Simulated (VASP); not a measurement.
# CaLa2Zn2: accuracy against cost in the SCF threshold, part 2 of 3

Aim: find how far the SCF threshold must be pushed for CaLa2Zn2, and what that costs. The atoms are off their equilibrium sites, so that forces can be compared too. The series runs use PBE, on a cell relaxed with PBE. The cell is invented: it takes the structure of a Materials Project entry for CaAl2Zn2 (space group 139 there), with some of its atoms replaced by other elements, volume scaled by an estimate. It may not be a known or stable phase. Left out of this account: 1 further run (self-consistent run: a spoilt try).

VASP 6.6.1; PBE; plane waves and PAW (La, Zn, Ca_sv); invented cell.

Still holding for the runs below: The k-mesh is coarse for a metal.

So far: The starting structure; Rough relaxation of the start cell.

**2. Rough relaxation of the start cell (continued)**

The steps of the relaxation:

| step | energy less that of the first step (eV) | largest force (eV/Å) | pressure (GPa) | volume (Å³) |
| --- | --- | --- | --- | --- |
| 1 | 0.0000 | 1.7985 | 5.52 | 137.22 |
| 2 | 3.2199 | 0.8379 | -6.76 | 156.87 |
| 3 | -0.3681 | 1.1342 | 1.63 | 148.06 |
| 4 | -0.4332 | 0.9703 | 0.69 | 151.11 |
| 5 | -0.4693 | 0.7803 | -0.54 | 155.18 |
| 6 | -0.4737 | 0.7340 | -0.56 | 156.25 |
| 7 | -0.5292 | 0.6094 | -0.31 | 153.99 |
| 8 | -0.5790 | 0.0838 | 0.48 | 148.38 |
| 9 | -0.5831 | 0.1519 | 0.32 | 149.73 |
| 10 | -0.5834 | 0.0992 | 0.42 | 149.42 |
| 11 | -0.5910 | 0.0243 | -0.11 | 151.25 |
| 12 | -0.5913 | 0.0547 | -0.26 | 151.67 |
| 13 | -0.5959 | 0.0346 | -0.16 | 151.01 |
| 14 | -0.5976 | 0.0144 | -0.08 | 150.03 |

| conventional cell, symmetrised | before | after | change |
| --- | --- | --- | --- |
| a (Å) | 4.615 | 4.704 | +1.9 % |
| b (Å) | 4.615 | 4.704 | +1.9 % |
| c (Å) | 12.884 | 13.557 | +5.2 % |
| volume (Å³/atom) | 27.44 | 30.01 | +9.3 % |

The atoms that moved most (Å, as changes of fractional coordinates times the final cell):

| atom | dx | dy | dz | length |
| --- | --- | --- | --- | --- |
| Zn4 | 0.000 | 0.000 | -0.231 | 0.231 |
| Zn3 | 0.000 | 0.000 | 0.231 | 0.231 |

The relaxed structure:

```xyz
5
Lattice="-2.3522 2.3522 6.7787 2.3522 -2.3522 6.7787 2.3522 2.3522 -6.7787" Properties=species:S:1:pos:R:3 pbc="T T T"
La    2.3522    0.0000    3.3893
La    0.0000    2.3522    3.3893
Zn    0.0000    0.0000    5.5434
Zn    0.0000    0.0000    8.0140
Ca    0.0000    0.0000    0.0000
```

Numbers from this step:

| Item | Value |
| --- | --- |
| electrons | 56 |
| bands | 34 |
| irreducible k-points | 18 |
| symmetry operations | 16 |
| free energy (TOTEN) | -14.34 eV |
| energy at zero smearing | -14.32 eV |
| Fermi energy | 4.714 eV |
| pressure | -0.08140 GPa |
| metallic | yes |
| SCF cycles over all ionic steps | 305 |

It ends with a largest force of 0.014 eV/Å and a pressure of -0.08 GPa.

**3. Second relaxation**

The basis stayed that of the start cell while the cell moved. A rerun from the cell reached resets it; the error of the finite cutoff stays.

File INCAR:

```
SYSTEM = CaLa2Zn2
PREC = Normal
ENCUT = 400
EDIFF = 1E-05
NELM = 60
ISMEAR = -1
SIGMA = 0.05
LREAL = .FALSE.
ALGO = Fast
GGA = PE
NBANDS = 34
LORBIT = 11
LWAVE = .FALSE.
LCHARG = .FALSE.
KPAR = 2
IBRION = 2
NSW = 40
ISIF = 3
EDIFFG = -0.04
```

File POSCAR:

```
CaLa2Zn2
1.0
   -2.3522333279      2.3522333279      6.7786703093
    2.3522333279     -2.3522333279      6.7786703093
    2.3522333279      2.3522333279     -6.7786703093
La Zn Ca
2 2 1
Direct
    0.2500000000      0.7500000000      0.5000000000
    0.7500000000      0.2500000000      0.5000000000
    0.4088823768      0.4088823768      0.0000000000
    0.5911176232      0.5911176232      0.0000000000
    0.0000000000      0.0000000000      0.0000000000
```

File KPOINTS:

```
Automatic mesh
0
Gamma
5 5 5
0 0 0
```

Potentials, in the order of the species: La, Zn and Ca_sv (PBE family, release 64).

Run with:

```sh
$ mpirun -np 2 vasp_std
```

What it wrote:

```text
[... set-up lines as in an earlier step ...]
 entering main loop
       N       E                     dE             d eps       ncg     rms          rms(c)
DAV:   1     0.575626008285E+03    0.57563E+03   -0.19388E+04  1224   0.192E+03
DAV:   2     0.107746140059E+03   -0.46788E+03   -0.45715E+03  1560   0.401E+02
DAV:   3    -0.736024397946E+00   -0.10848E+03   -0.10692E+03  1944   0.231E+02
DAV:   4    -0.145091358520E+02   -0.13773E+02   -0.13121E+02  2206   0.701E+01
DAV:   5    -0.164596451504E+02   -0.19505E+01   -0.18765E+01  2288   0.200E+01    0.777E+00
RMM:   6    -0.138144176066E+02    0.26452E+01   -0.17106E+01  1758   0.313E+01    0.456E+00
RMM:   7    -0.142630743266E+02   -0.44866E+00   -0.73240E+00  1761   0.116E+01    0.189E+00
RMM:   8    -0.142804785481E+02   -0.17404E-01   -0.13746E+00  1975   0.551E+00    0.128E+00
RMM:   9    -0.143010096750E+02   -0.20531E-01   -0.95095E-01  1965   0.501E+00    0.738E-01
RMM:  10    -0.142907334399E+02    0.10276E-01   -0.33952E-01  2067   0.264E+00    0.215E-01
RMM:  11    -0.143254962932E+02   -0.34763E-01   -0.33628E-01  2127   0.170E+00    0.279E-01
RMM:  12    -0.143375418756E+02   -0.12046E-01   -0.14541E-01  2244   0.103E+00    0.327E-01
RMM:  13    -0.143482501057E+02   -0.10708E-01   -0.11074E-01  2231   0.798E-01    0.409E-01
RMM:  14    -0.143356207412E+02    0.12629E-01   -0.69496E-02  2087   0.106E+00    0.168E-01
RMM:  15    -0.143385449360E+02   -0.29242E-02   -0.59563E-02  2108   0.810E-01    0.155E-01
RMM:  16    -0.143422552142E+02   -0.37103E-02   -0.31228E-02  2204   0.520E-01    0.172E-01
RMM:  17    -0.143438083202E+02   -0.15531E-02   -0.17805E-02  2175   0.408E-01    0.169E-01
RMM:  18    -0.143437837214E+02    0.24599E-04   -0.11956E-02  2094   0.400E-01    0.112E-01
RMM:  19    -0.143484531328E+02   -0.46694E-02   -0.43651E-02  2163   0.825E-01    0.165E-01
RMM:  20    -0.143461180344E+02    0.23351E-02   -0.10632E-02  2027   0.477E-01    0.792E-02
RMM:  21    -0.143465701247E+02   -0.45209E-03   -0.14689E-02  2038   0.361E-01    0.321E-02
RMM:  22    -0.143471407984E+02   -0.57067E-03   -0.57911E-03  1883   0.252E-01    0.353E-02
RMM:  23    -0.143476759582E+02   -0.53516E-03   -0.49844E-03  1725   0.241E-01    0.461E-02
RMM:  24    -0.143480951306E+02   -0.41917E-03   -0.35388E-03  1676   0.221E-01    0.542E-02
RMM:  25    -0.143482400901E+02   -0.14496E-03   -0.46121E-03  1764   0.238E-01    0.221E-02
RMM:  26    -0.143484816754E+02   -0.24159E-03   -0.27289E-03  1652   0.207E-01    0.208E-02
RMM:  27    -0.143487812787E+02   -0.29960E-03   -0.37195E-03  1646   0.209E-01    0.654E-03
RMM:  28    -0.143489947619E+02   -0.21348E-03   -0.23646E-03  1639   0.201E-01    0.541E-03
RMM:  29    -0.143491748582E+02   -0.18010E-03   -0.19587E-03  1499   0.180E-01    0.722E-03
RMM:  30    -0.143493002742E+02   -0.12542E-03   -0.13245E-03  1467   0.167E-01    0.103E-02
RMM:  31    -0.143494318508E+02   -0.13158E-03   -0.14186E-03  1420   0.160E-01    0.184E-02
RMM:  32    -0.143495121764E+02   -0.80326E-04   -0.93576E-04  1405   0.154E-01    0.203E-02
RMM:  33    -0.143496261504E+02   -0.11397E-03   -0.12535E-03  1368   0.143E-01    0.228E-02
RMM:  34    -0.143496656999E+02   -0.39549E-04   -0.50477E-04  1339   0.137E-01    0.274E-02
RMM:  35    -0.143497618181E+02   -0.96118E-04   -0.10834E-03  1314   0.133E-01    0.291E-02
RMM:  36    -0.143497809493E+02   -0.19131E-04   -0.30221E-04  1293   0.131E-01    0.317E-02
RMM:  37    -0.143498678444E+02   -0.86895E-04   -0.98419E-04  1262   0.131E-01    0.342E-02
RMM:  38    -0.143498756422E+02   -0.77978E-05   -0.18286E-04  1277   0.128E-01    0.362E-02
RMM:  39    -0.143499597971E+02   -0.84155E-04   -0.95092E-04  1237   0.125E-01    0.358E-02
RMM:  40    -0.143499763582E+02   -0.16561E-04   -0.27277E-04  1255   0.120E-01    0.332E-02
RMM:  41    -0.143500540115E+02   -0.77653E-04   -0.89071E-04  1192   0.117E-01    0.348E-02
RMM:  42    -0.143500490553E+02    0.49562E-05   -0.52304E-05  1188   0.115E-01
   1 F= -.14350049E+02 E0= -.14330663E+02  d E =-.143500E+02
 curvature:   0.00 expect dE= 0.000E+00 dE for cont linesearch  0.000E+00
 trial: gam= 0.00000 g(F)=  0.250E-04 g(S)=  0.476E-03 ort = 0.000E+00 (trialstep = 0.100E+01)
 search vector abs. value=  0.501E-03
 bond charge predicted
       N       E                     dE             d eps       ncg     rms          rms(c)
DAV:   1    -0.143566450216E+02   -0.65910E-02   -0.14400E-01  1752   0.379E+00    0.475E-01
RMM:   2    -0.143517230188E+02    0.49220E-02   -0.22713E-02  1546   0.172E+00    0.176E-01
RMM:   3    -0.143516759861E+02    0.47033E-04   -0.73589E-03  1775   0.705E-01    0.813E-02
RMM:   4    -0.143516378780E+02    0.38108E-04   -0.12612E-03  1847   0.247E-01    0.354E-02
RMM:   5    -0.143516569837E+02   -0.19106E-04   -0.41654E-04  1608   0.142E-01    0.162E-02
RMM:   6    -0.143516701805E+02   -0.13197E-04   -0.20502E-04  1426   0.117E-01    0.733E-03
RMM:   7    -0.143516759146E+02   -0.57340E-05   -0.88629E-05  1167   0.888E-02
   2 F= -.14351676E+02 E0= -.14332393E+02  d E =-.162686E-02
 trial-energy change:   -0.001627  1 .order   -0.000135   -0.000501    0.000232
 step:   0.9755(harm=  0.6838)  dis= 0.00076  next Energy=   -14.351679 (dE=-0.163E-02)
 reached required accuracy - stopping structural energy minimisation
```

Run time: 3 min. Hardware: 2 MPI ranks of Intel Xeon 6975P-C (Granite Rapids), shared host; peak memory 0.57 GiB; 5.9 min of CPU time.

From OUTCAR (step 3):

```text
  LATTYP: Found a body centered tetragonal cell.
 ALAT       =     4.7044666558
 C/A-ratio  =     2.8818018302

The static configuration has the point symmetry D_4h.

 Found     18 irreducible k-points:

   dimension x,y,z NGX =    40 NGY =   40 NGZ =   40
   dimension x,y,z NGXF=    80 NGYF=   80 NGZF=   80

   ENCUT  =  400.0 eV  29.40 Ry    5.42 a.u.  12.31 12.31 12.31*2*pi/ulx,y,z

   NELECT =      56.0000    total number of electrons

 E-fermi :   4.7315

 k-point     1 :       0.0000    0.0000    0.0000
  band No.  band energies     occupation
    ...
     25       2.8926      2.00000
     26       3.8680      2.00000
     27       4.1009      1.99999
     28       4.1818      1.99997
     29       4.1818      1.99997
     30       5.5809      0.00000
     31       6.2576      0.00000
     32       6.2653      0.00000
     33       6.5385      0.00000
     34       6.6115      0.00000

 k-point     2 :       0.2000    0.0000   -0.0000
  band No.  band energies     occupation
    ...
     25       3.2953      2.00000
     26       3.4783      2.00000
     27       4.0752      2.00000
     28       4.3051      1.99960
     29       4.6019      1.86072
     30       5.5702      0.00000
     31       6.0954      0.00000
     32       6.3076      0.00000
     33       6.3889      0.00000
     34       6.4361      0.00000

  Total        0.1456669      0.1456669      0.0675616      0.0000000     -0.0000000      0.0000000
  in kB        1.5600048      1.5600048      0.7235438      0.0000000     -0.0000000      0.0000000
  external PRESSURE =       1.2811845 kB  Pullay stress =       0.0000000 kB

  energy-cutoff  :      400.00
  volume of cell :      149.60
      direct lattice vectors                 reciprocal lattice vectors
    -2.351379153  2.351379153  6.764569763     0.000000000  0.212641164  0.073914531
     2.351379153 -2.351379153  6.764569763     0.212641164  0.000000000  0.073914531
     2.351379153  2.351379153 -6.764569763     0.212641164  0.212641164  0.000000000

 POSITION                                       TOTAL-FORCE (eV/Angst)
 -----------------------------------------------------------------------------------
      2.35138      0.00000      3.38228        -0.000000     -0.000000     -0.000000
      0.00000      2.35138      3.38228        -0.000000     -0.000000     -0.000000
      2.35138      2.35138     -1.23352        -0.000000     -0.000000     -0.009524
      0.00000      0.00000      7.99809         0.000000      0.000000      0.009524
      0.00000      0.00000     -0.00000        -0.000000     -0.000000     -0.000000
 -----------------------------------------------------------------------------------
    total drift:                               -0.000000      0.000000     -0.000000

  FREE ENERGIE OF THE ION-ELECTRON SYSTEM (eV)
  ---------------------------------------------------
  free  energy   TOTEN  =       -14.3516759146 eV

  energy  without entropy=      -14.3131105361  energy(sigma->0) =      -14.33239323

 total charge
# of ion       s       p       d       f       tot
--------------------------------------------------
    1        2.048   5.563   0.956   0.107   8.674
    2        2.048   5.563   0.956   0.107   8.674
    3        0.698   0.364   9.688   0.000  10.750
    4        0.698   0.364   9.688   0.000  10.750
    5        2.050   5.844   0.141   0.000   8.035
--------------------------------------------------
tot          7.542  17.698  21.429   0.214  46.884

[... 3 parts as in an earlier step ...]

[... 7 further parts left out ...]
```

Relaxation path:

| step | energy less that of the first step (eV) | largest force (eV/Å) | pressure (GPa) | volume (Å³) |
| --- | --- | --- | --- | --- |
| 1 | 0.0000 | 0.0161 | -0.10 | 150.03 |
| 2 | -0.0016 | 0.0095 | 0.13 | 149.60 |

| conventional cell, symmetrised | before | after | change |
| --- | --- | --- | --- |
| a (Å) | 4.704 | 4.703 | -0.0 % |
| b (Å) | 4.704 | 4.703 | -0.0 % |
| c (Å) | 13.557 | 13.529 | -0.2 % |
| volume (Å³/atom) | 30.01 | 29.92 | -0.3 % |

Final coordinates:

```cif
data_structure
_symmetry_space_group_name_H-M 'P 1'
_symmetry_Int_Tables_number 1
_cell_length_a 7.5377
_cell_length_b 7.5377
_cell_length_c 7.5377
_cell_angle_alpha 143.647
_cell_angle_beta 143.647
_cell_angle_gamma 52.356
_cell_volume 149.60
loop_
_atom_site_label
_atom_site_type_symbol
_atom_site_fract_x
_atom_site_fract_y
_atom_site_fract_z
_atom_site_occupancy
La1 La 0.25000 0.75000 0.50000 1
La2 La 0.75000 0.25000 0.50000 1
Zn3 Zn 0.40883 0.40883 0.00000 1
Zn4 Zn 0.59117 0.59117 0.00000 1
Ca5 Ca 0.00000 0.00000 0.00000 1
```

Numbers from this step:

```
free energy (TOTEN)             : -14.35 eV
energy at zero smearing         : -14.33 eV
Fermi energy                    : 4.731 eV
pressure                        : 0.1281 GPa
SCF cycles over all ionic steps : 49
```

It ends with a largest force of 0.010 eV/Å and a pressure of 0.13 GPa.

**4. SCF threshold: EDIFF = 0.01**

EDIFF stops the electronic loop; forces need it tighter than energies do.

File INCAR:

```
SYSTEM = CaLa2Zn2
PREC = Accurate
ENCUT = 400
EDIFF = 0.01
NELM = 100
ISMEAR = -1
SIGMA = 0.05
LREAL = .FALSE.
ALGO = Normal
GGA = PE
NBANDS = 34
LORBIT = 11
LWAVE = .FALSE.
LCHARG = .FALSE.
KPAR = 2
ISIF = 2
```

File POSCAR:

```
CaLa2Zn2
1.0
   -2.3513791526      2.3513791526      6.7645697635
    2.3513791526     -2.3513791526      6.7645697635
    2.3513791526      2.3513791526     -6.7645697635
La Zn Ca
2 2 1
Direct
    0.2363370000      0.7600180000      0.4961110000
    0.7411100000      0.2515560000      0.4897330000
    0.4116930000      0.4082760000      0.0002620000
    0.5995490000      0.5909510000      0.0008980000
   -0.0027180000     -0.0086260000     -0.0066200000
```

File KPOINTS:

```
Automatic mesh
0
Gamma
5 5 7
0 0 0
```

The structure was displaced a little from the last result, to break its symmetry.

Run with:

```sh
$ mpirun -np 2 vasp_std
```

What it wrote:

```text
[banner, memory and clock lines left out]
running    2 mpi-ranks, on    1 nodes
 distrk:  each k-point on    1 cores,    2 groups
 distr:  one band on    1 cores,    1 groups

 POSCAR found type information on POSCAR LaZnCa
 POSCAR found :  3 types and       5 ions
 LDA part: xc-table for (Slater+PW92), standard interpolation
|                                                                             |
|           W    W    AA    RRRRR   N    N  II  N    N   GGGG   !!!           |
|           W    W   A  A   R    R  NN   N  II  NN   N  G    G  !!!           |
|           W    W  A    A  R    R  N N  N  II  N N  N  G       !!!           |
|           W WW W  AAAAAA  RRRRR   N  N N  II  N  N N  G  GGG   !            |
|           WW  WW  A    A  R   R   N   NN  II  N   NN  G    G                |
|           W    W  A    A  R    R  N    N  II  N    N   GGGG   !!!           |
|                                                                             |
|     Your reciprocal lattice and k-lattice belong to different lattice       |
|     classes:                                                                |
|                                                                             |
|        The reciprocal lattice is body-centered tetragonal,                  |
|        whereas your k-lattice is base-centered monoclinic.                  |
|                                                                             |
|     Results are often still useful ...                                      |
|                                                                             |

 POSCAR, INCAR and KPOINTS ok, starting setup
 FFT: planning ... GRIDC
 FFT: planning ... GRID_SOFT
 FFT: planning ... GRID
 WAVECAR not read
 entering main loop
       N       E                     dE             d eps       ncg     rms          rms(c)
DAV:   1     0.569988025329E+03    0.56999E+03   -0.19377E+04  5984   0.192E+03
DAV:   2     0.104525866319E+03   -0.46546E+03   -0.45558E+03  7720   0.403E+02
DAV:   3    -0.149872325223E+01   -0.10602E+03   -0.10445E+03  9680   0.222E+02
DAV:   4    -0.146233461181E+02   -0.13125E+02   -0.12564E+02 10676   0.700E+01
DAV:   5    -0.164553535695E+02   -0.18320E+01   -0.17813E+01 11064   0.205E+01    0.782E+00
DAV:   6    -0.143641687015E+02    0.20912E+01   -0.28087E+01 10448   0.344E+01    0.424E+00
DAV:   7    -0.143456720222E+02    0.18497E-01   -0.35193E+00 10296   0.147E+01    0.203E+00
DAV:   8    -0.143423542075E+02    0.33178E-02   -0.43371E-01 11016   0.499E+00    0.543E-01
DAV:   9    -0.143407282011E+02    0.16260E-02   -0.41842E-02  6240   0.259E+00
   1 F= -.14340728E+02 E0= -.14320759E+02  d E =-.399391E-01
```

Wall time 4.5 min (2 MPI ranks); peak memory 1.1 GiB.

From OUTCAR (step 4):

```text
  LATTYP: Found a body centered tetragonal cell.
 ALAT       =     4.7027583052
 C/A-ratio  =     2.8768519769

 Subroutine GETGRP returns: Found  1 space group operations
 (whereof  1 operations were pure point group operations)

The static configuration has the point symmetry C_1 .

 Found     88 irreducible k-points:

   k-points           NKPTS =     88   k-points in BZ     NKDIM =     88   number of bands    NBANDS=     34

   dimension x,y,z NGX =    50 NGY =   50 NGZ =   50
   dimension x,y,z NGXF=   100 NGYF=  100 NGZF=  100

   ENCUT  =  400.0 eV  29.40 Ry    5.42 a.u.  12.29 12.29 12.29*2*pi/ulx,y,z

   NELECT =      56.0000    total number of electrons

 E-fermi :   4.7434

 k-point     1 :       0.0000    0.0000    0.0000
  band No.  band energies     occupation
    ...
     25       2.8843      2.00000
     26       3.8628      2.00000
     27       4.0637      2.00000
     28       4.1677      1.99998
     29       4.1785      1.99998
     30       5.5414      0.00000
     31       6.2103      0.00000
     32       6.2339      0.00000
     33       6.3125      0.00000
     34       6.3909      0.00000

 k-point     2 :       0.2000    0.0000   -0.0000
  band No.  band energies     occupation
    ...
     25       3.2840      2.00000
     26       3.4769      2.00000
     27       4.0560      2.00000
     28       4.2842      1.99979
     29       4.5901      1.91099
     30       5.5577      0.00000
     31       6.0440      0.00000
     32       6.2013      0.00000
     33       6.2991      0.00000
     34       6.4772      0.00000

  Total       -0.5789194     -0.4761628     -0.5476722     -0.0118573      0.0835413      0.0582127
  in kB       -6.1998783     -5.0994168     -5.8652402     -0.1269845      0.8946768      0.6234230
  external PRESSURE =      -5.7215118 kB  Pullay stress =       0.0000000 kB

 POSITION                                       TOTAL-FORCE (eV/Angst)
 -----------------------------------------------------------------------------------
      2.39792     -0.06483      3.38394        -0.105282      0.165044      0.029097
      0.00042      2.30268      3.40213        -0.037115      0.104260      0.003588
     -0.00742      0.00865      5.54497         0.049664     -0.096445      0.083576
     -0.01811      0.02233      8.04715         0.045075     -0.132316     -0.208540
      2.32192      2.34970      6.73261         0.047658     -0.040543      0.092279
 -----------------------------------------------------------------------------------
    total drift:                                0.002477     -0.002228      0.002907

  FREE ENERGIE OF THE ION-ELECTRON SYSTEM (eV)
  ---------------------------------------------------
  free  energy   TOTEN  =       -14.3407282011 eV

  energy  without entropy=      -14.3007891222  energy(sigma->0) =      -14.32075866

 total charge
# of ion       s       p       d       f       tot
--------------------------------------------------
    1        2.051   5.563   0.955   0.110   8.679
    2        2.051   5.563   0.954   0.110   8.678
    3        0.696   0.361   9.686   0.000  10.743
    4        0.700   0.362   9.686   0.000  10.749
    5        2.051   5.844   0.139   0.000   8.034
--------------------------------------------------
tot          7.549  17.693  21.421   0.220  46.883

[... 1 part as in an earlier step ...]

[... 7 further parts left out ...]
```

This step gave:

| Property | Result |
| --- | --- |
| SCF cycles | 9 |
| irreducible k-points | 88 |
| symmetry operations | 1 |
| free energy (TOTEN) | -14.34 eV |
| energy at zero smearing | -14.32 eV |
| Fermi energy | 4.743 eV |
| pressure | -0.5722 GPa |

The series starts at -2.8642 eV an atom and -0.57 GPa, after 9 cycles in 4.5 min.

[end of part 2 of 3]

[Lines on the potential files, build, host, timing and source positions are cut from VASP's logs without a mark.]

[Logs are printed without paths, hosts, clocks, repeated set-up lines and the standing remarks that a program may print on its own settings, such as how far it seeks lower states.]

[Hosts, paths, dates, database ids (printed as entryN), source tags and the programs' standing remarks are cut or masked in the printed files.]

[A measured line is paired with the nearest computed mode of its activity, which favours agreement.]

[In band tables of VASP the shares of atoms and orbitals are scaled to a sum of 1 inside the atoms' spheres.]
